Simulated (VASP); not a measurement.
# ZrO2: O into a neighbouring O vacancy, part 2 of 7

How hard is this move in ZrO2: O into a neighbouring O vacancy? Both ends are relaxed first, then a band of images between them. The start is a computed cell from the Materials Project.

VASP 6.6.1; PBEsol; plane waves and PAW (Zr_sv, O).

So far. Step 2 (Relax the host): The run ended after 3 ionic steps, 0.005 eV below its first step, once forces and stress met EDIFFG = -0.02.

## Step 3: Relax the start

System of this step: Zr12O23. The cell holds 35 atoms: 12 Zr and 23 O. Its edges and angles: a = 7.166 Å, b = 7.166 Å, c = 10.749 Å, α = 60.0°, β = 60.0°, γ = 60.0°. It derives from ZrO2. Nearest the centre at fractional (0.250, 0.250, 0.333): O25 at 1.26 Å, Zr5 at 1.78 Å, Zr8 at 1.81 Å, O18 at 2.82 Å, O28 at 2.83 Å, O15 at 2.83 Å, O31 at 2.84 Å, O30 at 2.84 Å. The cell carries charge +2.

A path needs two true minima; the start is relaxed with symmetry off.

This cell carries charge +2, set by NELECT and balanced by a uniform background.

File INCAR:

```
SYSTEM = Zr12O23
PREC = Normal
ENCUT = 400
EDIFF = 1E-05
NELM = 120
ISMEAR = 0
SIGMA = 0.05
LREAL = Auto
ALGO = Fast
GGA = PS
NELECT = 280
NBANDS = 168
LASPH = .TRUE.
LORBIT = 11
LWAVE = .FALSE.
LCHARG = .FALSE.
KPAR = 6
IBRION = 2
NSW = 60
ISIF = 2
EDIFFG = -0.05
POTIM = 0.4
MAXMIX = 40
ISYM = 0
```

File POSCAR:

```
Zr12O23
1.0
    0.0000000000      5.0672024918      5.0672024918
    5.0672024918      0.0000000000      5.0672024918
    7.6008037377      7.6008037377      0.0000000000
Zr O
12 23
Direct
    0.0015915508     -0.0002873319      0.0011008905
    0.0052393558     -0.0034775372      0.3322226929
    0.0029259611     -0.0014870117      0.6662451224
    0.0005545520      0.5016032974     -0.0002949139
    0.0001804247      0.4979166740      0.3327843851
   -0.0016805740      0.5005262615      0.6678915701
    0.5010515830     -0.0010194462     -0.0013778055
    0.5050844446     -0.0011109530      0.3333487746
    0.5012775829     -0.0019673998      0.6608443829
    0.5016836812      0.4991740778     -0.0005602951
    0.4928807571      0.5056288544      0.3351534342
    0.4985534321      0.5040636465      0.6693327153
    0.3730924306      0.3775685446      0.5802684649
    0.3710143831      0.3762889548      0.9160942124
    0.3730837989      0.8765283344      0.2487915418
    0.3738826410      0.8741190507      0.5841718774
    0.3762201351      0.8750462374      0.9181981715
    0.8770690756      0.3709517652      0.2505458134
    0.8729545305      0.3806548268      0.5818767847
    0.8719557465      0.3768053077      0.9154103353
    0.8734932533      0.8726300983      0.2517222938
    0.8766581298      0.8714996323      0.5827530803
    0.8727802871      0.8707120299      0.9201449995
    0.1263276201      0.1224980560      0.0856706676
    0.1285848280      0.1224155130      0.4162561611
    0.1196263899      0.1245249460      0.7526740404
    0.1258673552      0.6271928100      0.0815819886
    0.1190408042      0.6262419456      0.4163482092
    0.1233338590      0.6241391318      0.7528994268
    0.6268057828      0.1250429862      0.0833019161
    0.6235897842      0.1260359330      0.4182817014
    0.6231523071      0.1179636813      0.7540097720
    0.6225258665      0.6218483510      0.0850695888
    0.6247599270      0.6286441003      0.4151129992
    0.6289737684      0.6258369476      0.7491115644
```

File KPOINTS:

```
Automatic mesh
0
Gamma
2 2 2
0 0 0
```

The projector-augmented-wave data sets are Zr_sv and O (PBE family, release 64).

Run with:

```
$ mpirun -np 6 vasp_std
```

What it wrote:

```text
[banner, memory and clock lines left out]
running    6 mpi-ranks, on    1 nodes
 distrk:  each k-point on    1 cores,    6 groups
 distr:  one band on    1 cores,    1 groups

 POSCAR found type information on POSCAR ZrO
 POSCAR found :  2 types and      35 ions
 [... a notice as in an earlier step ...]

 [... a notice as in an earlier step ...]

 LDA part: xc-table for (Slater+PW92), standard interpolation
 POSCAR, INCAR and KPOINTS ok, starting setup
 FFT: planning ... GRIDC
 FFT: planning ... GRID_SOFT
 FFT: planning ... GRID
 WAVECAR not read
 entering main loop
       N       E                     dE             d eps       ncg     rms          rms(c)
DAV:   1     0.246613554097E+04    0.24661E+04   -0.13639E+05  2688   0.141E+03
DAV:   2    -0.191308735185E+03   -0.26574E+04   -0.25676E+04  3168   0.441E+02
DAV:   3    -0.415402858313E+03   -0.22409E+03   -0.22263E+03  3424   0.121E+02
DAV:   4    -0.432832171603E+03   -0.17429E+02   -0.17411E+02  4368   0.271E+01
DAV:   5    -0.434045441686E+03   -0.12133E+01   -0.12132E+01  3544   0.503E+00BRMIX: very serious problems
 the old and the new charge density differ
 old charge density:   282.00000 new  279.99998
BRMIX: very serious problems
 the old and the new charge density differ
 old charge density:   282.00000 new  279.99998
BRMIX: very serious problems
 the old and the new charge density differ
 old charge density:   282.00000 new  279.99998
BRMIX: very serious problems
 the old and the new charge density differ
 old charge density:   282.00000 new  279.99998
BRMIX: very serious problems
 the old and the new charge density differ
 old charge density:   282.00000 new  279.99998
BRMIX: very serious problems
 the old and the new charge density differ
 old charge density:   282.00000 new  279.99998
    0.843E+01
RMM:   6    -0.362899079761E+03    0.71146E+02   -0.30079E+02  2721   0.347E+01    0.396E+01
RMM:   7    -0.367290596640E+03   -0.43915E+01   -0.85254E+01  3953   0.134E+01    0.153E+01
RMM:   8    -0.366633667599E+03    0.65693E+00   -0.28106E+01  2955   0.113E+01    0.102E+01
RMM:   9    -0.365669485154E+03    0.96418E+00   -0.27763E+00  3324   0.476E+00    0.301E+00
RMM:  10    -0.365731129849E+03   -0.61645E-01   -0.42462E+00  3821   0.367E+00    0.234E+00
RMM:  11    -0.365707440618E+03    0.23689E-01   -0.11657E+00  3843   0.221E+00    0.766E-01
RMM:  12    -0.365778504834E+03   -0.71064E-01   -0.67705E-01  4630   0.132E+00    0.118E+00
RMM:  13    -0.365772785000E+03    0.57198E-02   -0.26168E-01  4359   0.944E-01    0.367E-01
RMM:  14    -0.365783877136E+03   -0.11092E-01   -0.13224E-01  4622   0.540E-01    0.197E-01
RMM:  15    -0.365786421309E+03   -0.25442E-02   -0.31290E-02  4707   0.335E-01    0.170E-01
RMM:  16    -0.365787594569E+03   -0.11733E-02   -0.15891E-02  4634   0.195E-01    0.109E-01
RMM:  17    -0.365788141761E+03   -0.54719E-03   -0.55871E-03  4756   0.125E-01    0.122E-01
RMM:  18    -0.365788380641E+03   -0.23888E-03   -0.23496E-03  4705   0.819E-02    0.720E-02
RMM:  19    -0.365788508514E+03   -0.12787E-03   -0.25537E-03  4619   0.118E-01    0.244E-01
RMM:  20    -0.365788657486E+03   -0.14897E-03   -0.10683E-03  4538   0.567E-02    0.301E-01
WARNING in EDDRMM: call to ZHEGV failed, returncode =   6  3    113
WARNING in EDDRMM: call to ZHEGV failed, returncode =   8  4    116
RMM:  21    -0.365788537852E+03    0.11963E-03   -0.43782E-04  4025   0.691E-02    0.122E-01
RMM:  22    -0.365788515203E+03    0.22648E-04   -0.17806E-04  4181   0.353E-02    0.680E-02
RMM:  23    -0.365788509652E+03    0.55511E-05   -0.10089E-04  3476   0.216E-02    0.412E-02
RMM:  24    -0.365788510106E+03   -0.45380E-06   -0.56615E-05  2246   0.137E-02
   1 F= -.36578851E+03 E0= -.36578851E+03  d E =-.365789E+03
 curvature:   0.00 expect dE= 0.000E+00 dE for cont linesearch  0.000E+00
 trial: gam= 0.00000 g(F)=  0.460E+01 g(S)=  0.000E+00 ort = 0.000E+00 (trialstep = 0.100E+01)
 search vector abs. value=  0.460E+01
 bond charge predicted
       N       E                     dE             d eps       ncg     rms          rms(c)
DAV:   1    -0.365514055486E+03    0.27445E+00   -0.81263E+02  2816   0.892E+01    0.109E+01
RMM:   2    -0.378342471883E+03   -0.12828E+02   -0.86060E+01  2688   0.270E+01    0.520E+01
RMM:   3    -0.377166834625E+03    0.11756E+01   -0.15112E+01  3228   0.106E+01    0.404E+01
RMM:   4    -0.370791978296E+03    0.63749E+01   -0.57098E+00  2784   0.687E+00    0.297E+01
RMM:   5    -0.370543113281E+03    0.24887E+00   -0.28289E+00  3720   0.531E+00    0.246E+01
RMM:   6    -0.371500536502E+03   -0.95742E+00   -0.97590E-01  4016   0.335E+00    0.222E+01
RMM:   7    -0.369114619144E+03    0.23859E+01   -0.48483E+00  4206   0.602E+00    0.174E+01
RMM:   8    -0.368600786155E+03    0.51383E+00   -0.10535E+00  3718   0.268E+00    0.125E+01
RMM:   9    -0.368285824145E+03    0.31496E+00   -0.65008E-01  3999   0.170E+00    0.948E+00
RMM:  10    -0.368211200715E+03    0.74623E-01   -0.16063E-01  4475   0.719E-01    0.846E+00
RMM:  11    -0.368165071696E+03    0.46129E-01   -0.47486E-02  4388   0.612E-01    0.676E+00
RMM:  12    -0.368017454528E+03    0.14762E+00   -0.28968E-01  4310   0.104E+00    0.366E+00
RMM:  13    -0.367988031142E+03    0.29423E-01   -0.96235E-02  4535   0.513E-01    0.259E+00
RMM:  14    -0.367979882279E+03    0.81489E-02   -0.23497E-02  4502   0.349E-01    0.176E+00
RMM:  15    -0.367968861302E+03    0.11021E-01   -0.41229E-02  4466   0.377E-01    0.925E-01
RMM:  16    -0.367968658082E+03    0.20322E-03   -0.10449E-02  4590   0.200E-01    0.558E-01
RMM:  17    -0.367968415690E+03    0.24239E-03   -0.44475E-03  4673   0.131E-01    0.323E-01
RMM:  18    -0.367968454876E+03   -0.39185E-04   -0.25329E-03  4604   0.925E-02    0.195E-01
RMM:  19    -0.367968531578E+03   -0.76703E-04   -0.14892E-03  4623   0.864E-02    0.685E-02
WARNING in EDDRMM: call to ZHEGV failed, returncode =   8  4     70
RMM:  20    -0.367968540054E+03   -0.84751E-05   -0.52259E-04  4396   0.482E-02    0.360E-02
WARNING in EDDRMM: call to ZHEGV failed, returncode =   6  3     90
RMM:  21    -0.367968565498E+03   -0.25444E-04   -0.26075E-04  4256   0.293E-02    0.307E-02
RMM:  22    -0.367968576276E+03   -0.10778E-04   -0.91086E-05  3067   0.196E-02    0.316E-02
WARNING in EDDRMM: call to ZHEGV failed, returncode =   8  4     50
RMM:  23    -0.367968571611E+03    0.46647E-05   -0.78147E-05  3330   0.228E-02
   2 F= -.36796857E+03 E0= -.36796857E+03  d E =-.218006E+01
[... from here on, the cycles between the ionic steps are left out ...]
   3 F= -.36799573E+03 E0= -.36799573E+03  d E =-.220722E+01
[...]
WARNING in EDDRMM: call to ZHEGV failed, returncode =   6  3     54
   4 F= -.36853548E+03 E0= -.36853548E+03  d E =-.539743E+00
   5 F= -.36865720E+03 E0= -.36865720E+03  d E =-.661468E+00
   6 F= -.36890104E+03 E0= -.36890104E+03  d E =-.243835E+00
[...]
WARNING in EDDRMM: call to ZHEGV failed, returncode =   6  3     49
   7 F= -.36891101E+03 E0= -.36891101E+03  d E =-.253805E+00
[...]
WARNING in EDDRMM: call to ZHEGV failed, returncode =   6  3     88
   8 F= -.36905014E+03 E0= -.36905014E+03  d E =-.139139E+00
   9 F= -.36905660E+03 E0= -.36905660E+03  d E =-.145589E+00
  10 F= -.36912744E+03 E0= -.36912744E+03  d E =-.708415E-01
[...]
WARNING in EDDRMM: call to ZHEGV failed, returncode =   6  3     69
  11 F= -.36913406E+03 E0= -.36913406E+03  d E =-.774670E-01
[...]
WARNING in EDDRMM: call to ZHEGV failed, returncode =   8  4     64
  12 F= -.36919286E+03 E0= -.36919286E+03  d E =-.587942E-01
  13 F= -.36923092E+03 E0= -.36923092E+03  d E =-.968616E-01
[...]
WARNING in EDDRMM: call to ZHEGV failed, returncode =   8  4     59
  14 F= -.36927580E+03 E0= -.36927580E+03  d E =-.448715E-01
[...]
WARNING in EDDRMM: call to ZHEGV failed, returncode =   6  3     70
  15 F= -.36928959E+03 E0= -.36928959E+03  d E =-.586680E-01
[...]
WARNING in EDDRMM: call to ZHEGV failed, returncode =   6  3     63
[...]
WARNING in EDDRMM: call to ZHEGV failed, returncode =   6  3     81
WARNING in EDDRMM: call to ZHEGV failed, returncode =   6  3    107
  16 F= -.36931062E+03 E0= -.36931062E+03  d E =-.210308E-01
  17 F= -.36931063E+03 E0= -.36931063E+03  d E =-.210424E-01
  18 F= -.36931822E+03 E0= -.36931822E+03  d E =-.759074E-02
  19 F= -.36931920E+03 E0= -.36931920E+03  d E =-.856567E-02
[...]
WARNING in EDDRMM: call to ZHEGV failed, returncode =   6  3     49
WARNING in EDDRMM: call to ZHEGV failed, returncode =   8  4     51
WARNING in EDDRMM: call to ZHEGV failed, returncode =   6  3    110
  20 F= -.36932285E+03 E0= -.36932285E+03  d E =-.365214E-02
  21 F= -.36932296E+03 E0= -.36932296E+03  d E =-.376440E-02
  22 F= -.36932610E+03 E0= -.36932610E+03  d E =-.313613E-02
  23 F= -.36932663E+03 E0= -.36932663E+03  d E =-.367065E-02
  24 F= -.36932670E+03 E0= -.36932670E+03  d E =-.373114E-02
[...]
WARNING in EDDRMM: call to ZHEGV failed, returncode =   8  4     56
WARNING in EDDRMM: call to ZHEGV failed, returncode =   8  4     62
  25 F= -.36932871E+03 E0= -.36932871E+03  d E =-.201126E-02
  26 F= -.36932895E+03 E0= -.36932895E+03  d E =-.225493E-02
[...]
WARNING in EDDRMM: call to ZHEGV failed, returncode =   6  3    118
[...]
WARNING in EDDRMM: call to ZHEGV failed, returncode =   6  3    109
  27 F= -.36932980E+03 E0= -.36932980E+03  d E =-.854657E-03
  28 F= -.36932983E+03 E0= -.36932983E+03  d E =-.875153E-03
 curvature:  -1.27 expect dE=-0.816E-03 dE for cont linesearch -0.347E-05
 trial: gam= 0.46284 g(F)=  0.641E-03 g(S)=  0.000E+00 ort = 0.924E-04 (trialstep = 0.131E+01)
 search vector abs. value=  0.140E-02
 bond charge predicted
       N       E                     dE             d eps       ncg     rms          rms(c)
DAV:   1    -0.369329559237E+03    0.26203E-03   -0.46278E-01  2752   0.215E+00    0.117E-01
RMM:   2    -0.369330297775E+03   -0.73854E-03   -0.79409E-03  2853   0.281E-01    0.726E-02
RMM:   3    -0.369330355675E+03   -0.57900E-04   -0.14367E-03  3900   0.856E-02    0.585E-02
RMM:   4    -0.369330304027E+03    0.51649E-04   -0.46022E-04  3917   0.417E-02    0.275E-02
RMM:   5    -0.369330313790E+03   -0.97634E-05   -0.15263E-04  3334   0.207E-02    0.263E-02
WARNING in EDDRMM: call to ZHEGV failed, returncode =   6  3     49
RMM:   6    -0.369330314226E+03   -0.43579E-06   -0.47839E-05  2629   0.123E-02
  29 F= -.36933031E+03 E0= -.36933031E+03  d E =-.488888E-03
 trial-energy change:   -0.000489  1 .order   -0.000512   -0.000893   -0.000131
 step:   1.5308(harm=  1.5308)  dis= 0.00286  next Energy=  -369.330349 (dE=-0.523E-03)
 reached required accuracy - stopping structural energy minimisation
```

The job ended after 43 min (6 MPI ranks of Intel Xeon Platinum 8259CL at 2.50GHz (Skylake/Cascade Lake), shared host; peak memory 2.7 GiB; 4.2 h of CPU time).

[end of part 2 of 7]

[Lines on the potential files, build, host, timing and source positions are cut from VASP's logs without a mark.]

[Logs are printed without paths, hosts, clocks, repeated set-up lines and the standing remarks that a program may print on its own settings, such as how far it seeks lower states.]

[Hosts, paths, dates, database ids (printed as entryN), source tags and the programs' standing remarks are cut or masked in the printed files.]

[Runs that stopped without an error message from VASP are left out.]
